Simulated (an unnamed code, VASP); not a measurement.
# Cross-check of AlTlTe2 between VASP and the unnamed code

Aim: how closely do two programs agree when they are given the same cell, functional and k mesh? The two relaxations start from unlike cells of this crystal (the structure described is the unnamed code's start), so only their ends are compared.

Program: the unnamed code. Level of theory: plane waves, with VASP 6.6.1 beside it; RPBE. Results are calculated unless marked as measured.

The structure was built from a prototype and need not be the compound's stable phase.

**1. The starting structure**

The structure is tetragonal, space group I-4m2 (No. 119). Conventional cell: a = 3.938 Å, b = 3.938 Å, c = 14.905 Å, α = 90.00°, β = 90.00°, γ = 90.00°. Tl has 8 Te at 3.55 Å nearest. Te has 2 Al at 2.49 Å and 4 Tl at 3.55 Å nearest. Nearest to Al lie 4 Te at 2.49 Å. As first built, before any earlier steps moved the atoms or strained the cell (in the runner's words): all Fe replaced by Al and Se replaced by Te in the I-4m2 structure of TlFeSe2. Farther neighbours and most contacts between anions are not listed.

**2. VASP: relaxation of cell and atoms, RPBE**

The relaxed volume is the usual yardstick between codes: in a stiff, nearly cubic crystal its relative difference is about their pressure difference at one cell divided by the bulk modulus.

Lines of VASP's logs that name or quote its potential files are left out.

Contents of INCAR:

```
SYSTEM = AlTlTe2
PREC = Accurate
ENCUT = 500
EDIFF = 1E-07
NELM = 120
ISMEAR = -1
SIGMA = 0.05
LREAL = .FALSE.
ALGO = Normal
GGA = RP
NBANDS = 20
LORBIT = 11
LWAVE = .FALSE.
LCHARG = .FALSE.
ISIF = 3
IBRION = 2
NSW = 80
EDIFFG = -0.005
LASPH = .TRUE.
GGA_COMPAT = .FALSE.
NELMIN = 4
EFERMI = MIDGAP
```

Contents of POSCAR:

```
AlTlTe2
1.0
   -2.1353304113      2.1353304113      7.6654103793
    2.1353304113     -2.1353304113      7.6654103793
    2.1353304113      2.1353304113     -7.6654103793
Tl Te Al
1 2 1
Direct
    0.0000000000      0.0000000000      0.0000000000
    0.3565761930      0.3565761930      0.0000000000
    0.6434238070      0.6434238070      0.0000000000
    0.2500000000      0.7500000000      0.5000000000
```

Contents of KPOINTS:

```
Automatic mesh
0
Gamma
8 8 8
0 0 0
```

Potentials, in the order of the species: Tl_d, Te and Al (PBE family, release 64).

On the command line:

```console
mpirun -np 1 vasp_std
```

Numbers of over 12 decimals in the logs are rounded to 6 here.

The log of the run:

```text
[banner, memory and clock lines left out]
running    1 mpi-ranks, on    1 nodes
 distrk:  each k-point on    1 cores,    1 groups
 distr:  one band on    1 cores,    1 groups

 POSCAR found type information on POSCAR TlTeAl
 POSCAR found :  3 types and       4 ions
|                                                                             |
|               ----> ADVICE to this user running VASP <----                  |
|                                                                             |
|     You enforced a specific xc type in the INCAR file but a different       |
|     [... a line on the potential file left out ...]
|     I HOPE YOU KNOW WHAT YOU ARE DOING!                                     |
|                                                                             |

 LDA part: xc-table for (Slater+PW92), standard interpolation
 POSCAR, INCAR and KPOINTS ok, starting setup
 FFT: planning ... GRIDC
 FFT: planning ... GRID_SOFT
 FFT: planning ... GRID
 WAVECAR not read
 entering main loop
       N       E                     dE             d eps       ncg     rms          rms(c)
DAV:   1     0.117744183846E+03    0.11774E+03   -0.11411E+04  2376   0.111E+03
DAV:   2    -0.702307183020E+01   -0.12477E+03   -0.12085E+03  2912   0.205E+02
DAV:   3    -0.129029099009E+02   -0.58798E+01   -0.58501E+01  2820   0.404E+01
DAV:   4    -0.130033272297E+02   -0.10042E+00   -0.10039E+00  3184   0.595E+00
DAV:   5    -0.130043494803E+02   -0.10223E-02   -0.10222E-02  2820   0.592E-01    0.602E+00
DAV:   6    -0.126874425167E+02    0.31691E+00   -0.41789E-01  2616   0.348E+00    0.362E+00
DAV:   7    -0.126313636774E+02    0.56079E-01   -0.51641E-01  2660   0.435E+00    0.884E-01
DAV:   8    -0.126348639803E+02   -0.35003E-02   -0.94777E-02  2488   0.158E+00    0.484E-01
DAV:   9    -0.126357741248E+02   -0.91014E-03   -0.44156E-03  2608   0.391E-01    0.170E-01
DAV:  10    -0.126358243828E+02   -0.50258E-04   -0.51895E-04  2748   0.110E-01    0.119E-01
DAV:  11    -0.126360430823E+02   -0.21870E-03   -0.66980E-04  2436   0.165E-01    0.343E-02
DAV:  12    -0.126360338572E+02    0.92251E-05   -0.42246E-05  2676   0.422E-02    0.237E-02
DAV:  13    -0.126360342829E+02   -0.42568E-06   -0.83739E-06  2608   0.168E-02    0.126E-02
DAV:  14    -0.126360356420E+02   -0.13592E-05   -0.49654E-06  2612   0.119E-02    0.146E-03
DAV:  15    -0.126360356980E+02   -0.55979E-07   -0.54425E-07  2520   0.356E-03
   1 F= -.12636036E+02 E0= -.12635991E+02  d E =-.126360E+02
 curvature:   0.00 expect dE= 0.000E+00 dE for cont linesearch  0.000E+00
 trial: gam= 0.00000 g(F)=  0.468E-06 g(S)=  0.639E-05 ort = 0.000E+00 (trialstep = 0.100E+01)
 search vector abs. value=  0.686E-05
 bond charge predicted
       N       E                     dE             d eps       ncg     rms          rms(c)
DAV:   1    -0.126360670447E+02   -0.31403E-04   -0.66872E-04  2572   0.162E-01    0.328E-02
DAV:   2    -0.126360441394E+02    0.22905E-04   -0.44915E-05  2560   0.458E-02    0.120E-02
DAV:   3    -0.126360402457E+02    0.38937E-05   -0.10985E-05  2544   0.212E-02    0.717E-03
DAV:   4    -0.126360403082E+02   -0.62515E-07   -0.54881E-07  2592   0.492E-03
   2 F= -.12636040E+02 E0= -.12635996E+02  d E =-.461015E-05
 trial-energy change:   -0.000005  1 .order   -0.000005   -0.000007   -0.000004
 step:   2.1073(harm=  2.1073)  dis= 0.00022  next Energy=   -12.636043 (dE=-0.723E-05)
 reached required accuracy - stopping structural energy minimisation
```

Parts of OUTCAR (step 2):

```text
ion  position               nearest neighbor table
   1  0.000  0.000  0.000-   3 3.74   3 3.74   3 3.74   2 3.74   2 3.74   2 3.74   3 3.74   2 3.74

  LATTYP: Found a body centered tetragonal cell.
 ALAT       =     4.2706608226
 C/A-ratio  =     3.5898005942

 Subroutine GETGRP returns: Found  8 space group operations
 (whereof  8 operations were pure point group operations)

The static configuration has the point symmetry D_2d.

 Found     59 irreducible k-points:

   k-points           NKPTS =     59   k-points in BZ     NKDIM =     59   number of bands    NBANDS=     20

   dimension x,y,z NGX =    60 NGY =   60 NGZ =   60
   dimension x,y,z NGXF=   120 NGYF=  120 NGZF=  120

   ENCUT  =  500.0 eV  36.75 Ry    6.06 a.u.  15.02 15.02 15.02*2*pi/ulx,y,z

   NELECT =      28.0000    total number of electrons

 k-points in reciprocal lattice and weights: Automatic mesh
   0.00000000  0.00000000  0.00000000       0.002
   0.12500000  0.00000000  0.00000000       0.016
   0.25000000  0.00000000  0.00000000       0.016
   0.37500000 -0.00000000  0.00000000       0.016
   0.50000000  0.00000000  0.00000000       0.008
   0.12500000  0.12500000  0.00000000       0.016
   0.25000000  0.12500000  0.00000000       0.031
   0.37500000  0.12500000  0.00000000       0.031
   0.50000000  0.12500000 -0.00000000       0.031
[...]
-0.37500000 -0.37500000  0.37500000       0.004
   0.50000000  0.50000000  0.50000000       0.002

 average (electrostatic) potential at core
       1 -85.4815       2 -89.6850       3 -89.6850       4 -77.1749

 E-fermi :   4.4877

 k-point     1 :       0.0000    0.0000    0.0000
  band No.  band energies     occupation
    ...
     10       2.1849      2.00000
     11       2.1849      2.00000
     12       2.8082      2.00000
     13       3.6068      2.00000
     14       3.6068      2.00000
     15       5.6931      0.00000
     16       6.1677      0.00000
     17       8.3366      0.00000
     18       8.4977      0.00000
     19       8.4977      0.00000
    ...

 k-point     2 :       0.1250    0.0000    0.0000
  band No.  band energies     occupation
    ...
     10       1.7866      2.00000
     11       2.2272      2.00000
     12       2.9249      2.00000
     13       3.6200      2.00000
     14       3.6866      2.00000
     15       5.7175      0.00000
     16       6.5055      0.00000
     17       7.8871      0.00000
     18       8.1607      0.00000
     19       8.3709      0.00000
    ...

 k-point     3 :       0.2500    0.0000    0.0000
  band No.  band energies     occupation
    ...
     10       1.2235      2.00000
     11       2.3405      2.00000
     12       2.8093      2.00000
     13       3.5315      2.00000
     14       3.8813      1.99999
     15       5.3058      0.00000
     16       6.8602      0.00000
     17       7.6521      0.00000
     18       8.1280      0.00000
     19       8.6000      0.00000
    ...

  Total        0.0002669      0.0002669     -0.0142458      0.0000000      0.0000000      0.0000000
  in kB        0.0030601      0.0030601     -0.1633181      0.0000000      0.0000000      0.0000000
  external PRESSURE =      -0.0523993 kB  Pullay stress =       0.0000000 kB

  energy-cutoff  :      500.00
  volume of cell :      139.75
      direct lattice vectors                 reciprocal lattice vectors
    -2.135217139  2.135217139  7.663360717     0.000000000  0.234168222  0.065245526
     2.135217139 -2.135217139  7.663360717     0.234168222  0.000000000  0.065245526
     2.135217139  2.135217139 -7.663360717     0.234168222  0.234168222  0.000000000

 POSITION                                       TOTAL-FORCE (eV/Angst)
 -----------------------------------------------------------------------------------
      2.13522      2.13522     -7.66336         0.000000     -0.000000      0.000000
      0.00000      0.00000      5.46504        -0.000000      0.000000      0.000824
      2.13522      2.13522      2.19832        -0.000000      0.000000     -0.000824
      2.13522      0.00000      3.83168         0.000000     -0.000000      0.000000
 -----------------------------------------------------------------------------------
    total drift:                               -0.000000      0.000000     -0.000000

  FREE ENERGIE OF THE ION-ELECTRON SYSTEM (eV)
  ---------------------------------------------------
  free  energy   TOTEN  =       -12.6360403082 eV

  energy  without entropy=      -12.6359512120  energy(sigma->0) =      -12.63599576

 reached required accuracy - stopping structural energy minimisation

 total charge
# of ion       s       p       d       tot
------------------------------------------
    1        1.299   0.148   9.665  11.112
    2        1.357   2.050   0.017   3.424
    3        1.357   2.050   0.017   3.424
    4        0.405   0.309   0.000   0.714
--------------------------------------------------
tot          4.418   4.558   9.699  18.674

[... 3 further parts left out ...]
```

(Part 1 of 2 ends here.)

[Lines on the potential files, build, host, timing and source positions are cut from VASP's logs without a mark.]

[Logs are printed without paths, hosts, clocks, repeated set-up lines and the standing remarks that a program may print on its own settings, such as how far it seeks lower states.]

[Hosts, paths, dates, database ids (printed as entryN), source tags and the programs' standing remarks are cut or masked in the printed files.]

[VASP runs that did not converge can be left out without a line of their own.]
